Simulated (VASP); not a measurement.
# HfTeSe (P3m1) in VASP: notebook

The runs below take HfTeSe through single point, with PBEsol.

Everything below comes from runs of VASP 6.6.1. Logs are shortened: lines on timing, memory, paths and dates and some standing lists are left out, and cuts for length are marked.

## 1. The cell of the first run

The structure is trigonal, space group P3m1 (No. 156). Conventional cell: a = 3.884 Å, b = 3.884 Å, c = 6.770 Å, α = 90.00°, β = 90.00°, γ = 120.00°. Within 3.5 Å of Hf (site symmetry 3m) lie 3 Se at 2.67 Å and 3 Te at 2.89 Å. Te (site symmetry 3m) has 3 Hf at 2.89 Å within 3.8 Å. Within 3.5 Å of Se (site symmetry 3m) lie 3 Hf at 2.67 Å.

## 2. Single point, PBEsol

INCAR reads:

```
ALGO     = Normal         # electronic algorithm
EDIFF    = 1E-6           # SCF threshold, eV
ENCUT    = 500            # plane-wave cutoff, eV
GGA      = PS             # functional
GGA_COMPAT= F            
ISIF     = 2              # what is computed and relaxed
ISMEAR   = -1             # smearing method
LASPH    = T              # aspherical terms in the spheres
LCHARG   = F              # write CHGCAR
LREAL    = F              # projectors in reciprocal space
LWAVE    = F              # write WAVECAR
NBANDS   = 18             # bands
NELM     = 120            # most SCF steps
PREC     = Accurate       # precision mode
SIGMA    = 0.05           # smearing width, eV
```

KPOINTS reads:

```
k-points
0
Gamma
  8 8 4
```

POSCAR reads:

```
HfTeSe
1.0
    3.8840129109      0.0000000000      0.0000000000
   -1.9420064555      3.3636538495      0.0000000000
    0.0000000000      0.0000000000      6.7695796500
Hf Te Se
1 1 1
Direct
    0.0000000000      0.0000000000      0.9817656800
    0.6666666667      0.3333333333      0.2507150000
    0.3333333333      0.6666666667      0.7675193100
```

Potentials or basis: VASP PAW PBE potentials, release 64 (Hf_pv, Te, Se).

Started as:

```console
$ cat potpaw_PBE.64/Hf_pv/POTCAR potpaw_PBE.64/Te/POTCAR potpaw_PBE.64/Se/POTCAR > POTCAR
$ mpirun -np 1 vasp_std > vasp.out
```

OUTCAR:

```text
EDIFF = 1E-6
   ENCUT = 500
   GGA = PS
   ISIF = 2
   ISMEAR = -1
   LASPH = T
   LREAL = F
   NELM = 120
   PREC = Accurate

 ion  position               nearest neighbor table
   1  0.000  0.000  0.982-   3 2.67   3 2.67   3 2.67   2 2.89   2 2.89   2 2.89
   2  0.667  0.333  0.251-   1 2.89   1 2.89   1 2.89
   3  0.333  0.667  0.768-   1 2.67   1 2.67   1 2.67

  LATTYP: Found a hexagonal cell.
 ALAT       =     3.8840129109
 C/A-ratio  =     1.7429343839

  Lattice vectors:

 A1 = (   3.8840129109,   0.0000000000,   0.0000000000)
 A2 = (  -1.9420064555,   3.3636538495,   0.0000000000)
 A3 = (   0.0000000000,   0.0000000000,   6.7695796500)

Analysis of symmetry for initial positions (statically):
=====================================================================
 Subroutine PRICEL returns:
 Original cell was already a primitive cell.

 Routine SETGRP: Setting up the symmetry group for a
 hexagonal supercell.

 Subroutine GETGRP returns: Found  6 space group operations
 (whereof  6 operations were pure point group operations)
 out of a pool of 24 trial point group operations.

The static configuration has the point symmetry C_3v.

Analysis of symmetry for dynamics (positions and initial velocities):
=====================================================================
 Subroutine PRICEL returns:
 Original cell was already a primitive cell.

 Routine SETGRP: Setting up the symmetry group for a
 hexagonal supercell.

 Subroutine GETGRP returns: Found  6 space group operations
 (whereof  6 operations were pure point group operations)
 out of a pool of 24 trial point group operations.

The dynamic configuration has the point symmetry C_3v.

 Subroutine INISYM returns: Found  6 space group operations
 (whereof  6 operations are pure point group operations),
 and found     1 'primitive' translations

----------------------------------------------------------------------------------------

                                     Primitive cell

  volume of cell :      88.4410

  direct lattice vectors                    reciprocal lattice vectors
     3.884012911  0.000000000  0.000000000     0.257465674  0.148647876  0.000000000
    -1.942006456  3.363653849  0.000000000     0.000000000  0.297295752  0.000000000
     0.000000000  0.000000000  6.769579650     0.000000000  0.000000000  0.147719659

  length of vectors
     3.884012911  3.884012911  6.769579650     0.297295752  0.297295752  0.147719659

  position of ions in fractional coordinates (direct lattice)
     0.000000000  0.000000000  0.981765680
     0.666666667  0.333333333  0.250715000
     0.333333333  0.666666667  0.767519310

  ion indices of the primitive-cell ions
   primitive index   ion index
                 1           1
                 2           2
                 3           3

----------------------------------------------------------------------------------------

 KPOINTS: k-points

Automatic generation of k-mesh.
 Grid dimensions read from file:
 generate k-points for:    8    8    4

 Generating k-lattice:

  Cartesian coordinates                     Fractional coordinates (reciprocal lattice)
     0.032183209  0.018580984  0.000000000     0.125000000 -0.000000000  0.000000000
     0.000000000  0.037161969  0.000000000     0.000000000  0.125000000  0.000000000
     0.000000000  0.000000000  0.036929915     0.000000000  0.000000000  0.250000000

  Length of vectors
     0.037161969  0.037161969  0.036929915

  Shift w.r.t. Gamma in fractional coordinates (k-lattice)
     0.000000000  0.000000000  0.000000000

 Subroutine IBZKPT returns following result:
 ===========================================

 Found     35 irreducible k-points:

 Following reciprocal coordinates:
            Coordinates               Weight
  0.000000  0.000000  0.000000      1.000000
  0.125000  0.000000  0.000000      6.000000
  0.250000  0.000000  0.000000      6.000000
  0.375000  0.000000  0.000000      6.000000
  0.500000  0.000000  0.000000      3.000000
  0.125000  0.125000  0.000000      6.000000
[... 16 lines left out ...]
 -0.125000  0.500000  0.250000     12.000000
  0.250000  0.250000  0.250000     12.000000
 [... further k-points ...]
   k-points           NKPTS =     35   k-points in BZ     NKDIM =     35   number of bands    NBANDS=     18
   number of dos      NEDOS =    301   number of ions     NIONS =      3
   total plane-waves  NPLWV =  39200
   dimension x,y,z NGX =    28 NGY =   28 NGZ =   50
   dimension x,y,z NGXF=    56 NGYF=   56 NGZF=  100
   ions per type =               1   1   1
   NGX,Y,Z   is equivalent  to a cutoff of  11.98, 11.98, 12.28 a.u.
   NGXF,Y,Z  is equivalent  to a cutoff of  23.97, 23.97, 24.56 a.u.
 SYSTEM =  unknown system
   PREC   = accura    normal or accurate (medium, high low for compatibility)
   ISTART =      0    job   : 0-new  1-cont  2-samecut
   ICHARG =      2    charge: 1-file 2-atom 10-const
   ISPIN  =      1    spin polarized calculation?
   LNONCOLLINEAR =      F non collinear calculations
   LSORBIT =      F    spin-orbit coupling
   LASPH  =      T    aspherical Exc in radial PAW
   ENCUT  =  500.0 eV  36.75 Ry    6.06 a.u.   7.08  7.08 12.34*2*pi/ulx,y,z
   NELM   =    120;   NELMIN=  2; NELMDL= -5     # of ELM steps
   EDIFF  = 0.1E-05   stopping-criterion for ELM
   LREAL  =      F    real-space projection
   EDIFFG = 0.1E-04   stopping-criterion for IOM
   NSW    =      0    number of steps for IOM
   IBRION =     -1    ionic relax: 0-MD 1-quasi-New 2-CG
   NFREE  =      0    steps in history (QN), initial steepest desc. (CG)
   ISIF   =      2    stress and relaxation
   ISYM   =      2    0-nonsym 1-usesym 2-fastsym
   POTIM  = 0.5000    time-step for ionic-motion
   TEBEG  =    0.0;   TEEND  =   0.0 temperature during run
   PSTRESS=    0.0 pullay stress
   NELECT =      22.0000    total number of electrons
   NUPDOWN=      -1.0000    fix difference up-down
   EMIN   =  10.00;   EMAX   =-10.00  energy-range for DOS
   EFERMI =   0.00;   METHOD = LEGACY
   ISMEAR =    -1;   SIGMA  =   0.05  broadening in eV -4-tet -1-fermi 0-gaus
   EFERMI_NEDOS =   21; number of points for ismear=-14 and -15
   IALGO  =     38    algorithm
   IMIX   =      4    mixing-type and parameters
     AMIX     =   0.40;   BMIX     =  1.00
     AMIX_MAG =   1.60;   BMIX_MAG =  1.00
  volume/ion in A,a.u.               =      29.48       198.94
  Fermi-wavevector in a.u.,A,eV,Ry     =   1.029590  1.945644 14.422944  1.060056
  Thomas-Fermi vector in A             =   2.163646
   LORBIT       =      0    0 simple, 1 ext, 2 COOP (PROOUT), +10 PAW based schemes
   GGA     = PS    functional components
   LHFCALC =     F    Hartree Fock is set to
   AEXX    =    0.0000 exact exchange contribution
   IVDW    =     0    specifies the selected vdW correction
   LEPSILON=     F    determine dielectric tensor
   LRPA    =     F    only Hartree local field effects (RPA)
 non-spin polarized calculation
  energy-cutoff  :      500.00
  volume of cell :       88.44
 maximum number of plane-waves:      2261
   NGX = 15   NGY = 15   NGZ = 25

 number of electron      22.0000000 magnetization

 Free energy of the ion-electron system (eV)
  ---------------------------------------------------
  ext. energy  EPLUGINS =         0.00000000
  ---------------------------------------------------
  free energy    TOTEN  =       -21.03107277 eV

  energy without entropy =      -21.02438043  energy(sigma->0) =      -21.02772660

 E-fermi :   3.9856     XC(G=0):  -9.3389

 val. band max:        3.9588941806   @ k =   0.5000   0.0000   0.5000
 cond. band min:       3.9891202773   @ k =   0.0000   0.0000   0.5000
 fundamental gap:      0.0302260967
 Fermi energy:         3.9855758133

 k-point     1 :       0.0000    0.0000    0.0000
  band No.  band energies     occupation
      1     -27.6971      2.00000
      2     -27.6741      2.00000
      3     -27.6741      2.00000
      4      -9.6047      2.00000
      5      -7.3688      2.00000
      6      -1.2415      2.00000
[... 10 lines left out ...]
     17       8.1693      0.00000
     18       8.8642      0.00000

 k-point     2 :       0.1250    0.0000    0.0000
  band No.  band energies     occupation
      1     -27.6947      2.00000
      2     -27.6872      2.00000
      3     -27.6771      2.00000
      4      -9.4974      2.00000
      5      -7.2975      2.00000
      6      -1.0447      2.00000
[... 10 lines left out ...]
     17       8.4122      0.00000
     18       9.8708      0.00000

 k-point     3 :       0.2500    0.0000    0.0000
  band No.  band energies     occupation
      1     -27.7201      2.00000
      2     -27.6873      2.00000
      3     -27.6845      2.00000
      4      -9.2395      2.00000
      5      -7.0819      2.00000
      6      -0.5695      2.00000
[... 10 lines left out ...]
     17       9.3361      0.00000
     18      10.1478      0.00000

 k-point     4 :       0.3750    0.0000    0.0000
  band No.  band energies     occupation
      1     -27.7521      2.00000
      2     -27.6918      2.00000
      3     -27.6805      2.00000
      4      -8.9900      2.00000
      5      -6.7682      2.00000
      6      -0.9375      2.00000
[... 10 lines left out ...]
     17       9.1396      0.00000
     18       9.6086      0.00000

 k-point     5 :       0.5000    0.0000    0.0000
  band No.  band energies     occupation
      1     -27.7653      2.00000
      2     -27.6949      2.00000
      3     -27.6777      2.00000
      4      -8.8918      2.00000
      5      -6.5907      2.00000
      6      -1.3914      2.00000
[... 10 lines left out ...]
     17       8.7956      0.00000
     18       9.9105      0.00000

 k-point     6 :       0.1250    0.1250    0.0000
  band No.  band energies     occupation
      1     -27.7092      2.00000
      2     -27.6896      2.00000
      3     -27.6836      2.00000
      4      -9.3147      2.00000
      5      -7.1530      2.00000
      6      -0.6847      2.00000
[... 10 lines left out ...]
     17       9.4795      0.00000
     18      10.7801      0.00000

 k-point     7 :       0.2500    0.1250    0.0000
  band No.  band energies     occupation
      1     -27.7379      2.00000
      2     -27.6947      2.00000
      3     -27.6824      2.00000
      4      -9.0619      2.00000
      5      -6.8764      2.00000
      6      -0.4744      2.00000
[... 10 lines left out ...]
     17       9.4916      0.00000
     18      10.3493      0.00000

 k-point     8 :       0.3750    0.1250    0.0000
  band No.  band energies     occupation
      1     -27.7580      2.00000
      2     -27.7022      2.00000
      3     -27.6777      2.00000
      4      -8.8922      2.00000
      5      -6.5983      2.00000
      6      -1.1282      2.00000
[... 10 lines left out ...]
     17       9.5937      0.00000
     18      10.0171      0.00000
[... 229 lines left out ...]
     17       9.6923      0.00000
     18      10.6568      0.00000

 k-point    20 :       0.2500    0.1250    0.2500
  band No.  band energies     occupation
      1     -27.7379      2.00000
      2     -27.6947      2.00000
      3     -27.6824      2.00000
      4      -9.0566      2.00000
      5      -6.8847      2.00000
      6      -0.6348      2.00000
[... 10 lines left out ...]
     17       9.0683      0.00000
     18      10.2646      0.00000

 k-point    21 :      -0.1250    0.3750    0.2500
  band No.  band energies     occupation
      1     -27.7379      2.00000
      2     -27.6947      2.00000
      3     -27.6824      2.00000
      4      -9.0529      2.00000
      5      -6.8980      2.00000
      6      -0.4615      2.00000
[... 10 lines left out ...]
     17       9.7450      0.00000
     18      10.2648      0.00000

 k-point    22 :       0.3750    0.1250    0.2500
  band No.  band energies     occupation
      1     -27.7580      2.00000
      2     -27.7023      2.00000
      3     -27.6778      2.00000
      4      -8.8935      2.00000
      5      -6.5884      2.00000
      6      -1.1907      2.00000
[... 10 lines left out ...]
     17       9.1362      0.00000
     18       9.7180      0.00000

 k-point    23 :      -0.1250    0.5000    0.2500
  band No.  band energies     occupation
      1     -27.7580      2.00000
      2     -27.7023      2.00000
      3     -27.6778      2.00000
      4      -8.8906      2.00000
      5      -6.6001      2.00000
      6      -1.1287      2.00000
[... 10 lines left out ...]
     17       9.5137      0.00000
     18       9.8780      0.00000

 k-point    24 :       0.2500    0.2500    0.2500
  band No.  band energies     occupation
      1     -27.7479      2.00000
      2     -27.7125      2.00000
      3     -27.6778      2.00000
      4      -8.8911      2.00000
      5      -6.6069      2.00000
      6      -0.7348      2.00000
[... 10 lines left out ...]
     17       9.4277      0.00000
     18      10.2041      0.00000

 [... further k-points ...]

------------------------ aborting loop because EDIFF is reached ----------------------------------------

  FORCE on cell =-STRESS in cart. coord.  units (eV):
  Direction    XX          YY          ZZ          XY          YZ          ZX
  --------------------------------------------------------------------------------------
  -------------------------------------------------------------------------------------
  Total       -1.4742392     -1.4742392     -0.3904339      0.0000000      0.0000000      0.0000000
  in kB      -26.7069848    -26.7069848     -7.0730130      0.0000000      0.0000000      0.0000000
  external PRESSURE =     -20.1623276 kB  Pullay stress =       0.0000000 kB

 VOLUME and BASIS-vectors are now :
 -----------------------------------------------------------------------------
  energy-cutoff  :      500.00
  volume of cell :       88.44
      direct lattice vectors                 reciprocal lattice vectors
     3.884012911  0.000000000  0.000000000     0.257465674  0.148647876  0.000000000
    -1.942006456  3.363653849  0.000000000     0.000000000  0.297295752  0.000000000
     0.000000000  0.000000000  6.769579650     0.000000000  0.000000000  0.147719659

 POSITION                                       TOTAL-FORCE (eV/Angst)
 -----------------------------------------------------------------------------------
      0.00000      0.00000      6.64614         0.000000     -0.000000     -0.112860
      1.94201      1.12122      1.69724        -0.000000     -0.000000      0.054474
     -0.00000      2.24244      5.19578         0.000000      0.000000      0.058386
 -----------------------------------------------------------------------------------
    total drift:                               -0.000000     -0.000000      0.000308

  FREE ENERGIE OF THE ION-ELECTRON SYSTEM (eV)
  ---------------------------------------------------
  free  energy   TOTEN  =       -21.0310727728 eV

  energy  without entropy=      -21.0243804348  energy(sigma->0) =      -21.02772660
```

Wall time 70 s (1 thread of Intel Xeon 8259CL, shared host); peak memory 0.23 GiB.

Results:

```yaml
Free_energy: -21.0311 eV
Pressure: -2.0 GPa
Largest_force: 0.113 eV/Å
Band_gap_on_the_k_mesh: zero (band 11 reaches 4.09 eV, above the bottom of band 12 at 3.96 eV)
```

Forces on the atoms (eV/Å):
```
Hf   0.000  0.000 -0.113
Te   0.000  0.000  0.054
Se   0.000  0.000  0.058
```

Levels at points of the mesh, in eV from the Fermi level:
```tsv
k point	band 9	band 10	band 11	band 12	band 13	band 14
(0.00, 0.00, 0.00)	-0.71	0.10	0.10	0.82	0.82	1.15
(0.50, 0.00, 0.00)	-2.93	-2.39	-1.37	0.12	2.39	2.40
(0.00, 0.00, 0.50)	-2.44	0.00	0.00	0.80	0.80	1.46
(0.50, 0.00, 0.50)	-2.90	-1.62	-1.23	-0.03	2.39	2.41
```

Caveat: the PAW data sets were made with another functional, which shifts forces and pressure a little; spin-orbit coupling is left out, which moves the levels of the heavy elements; this functional lacks dispersion, which binds the layers, so the pressure and a relaxed spacing across them are unreliable.

[end of part 1 of 3]
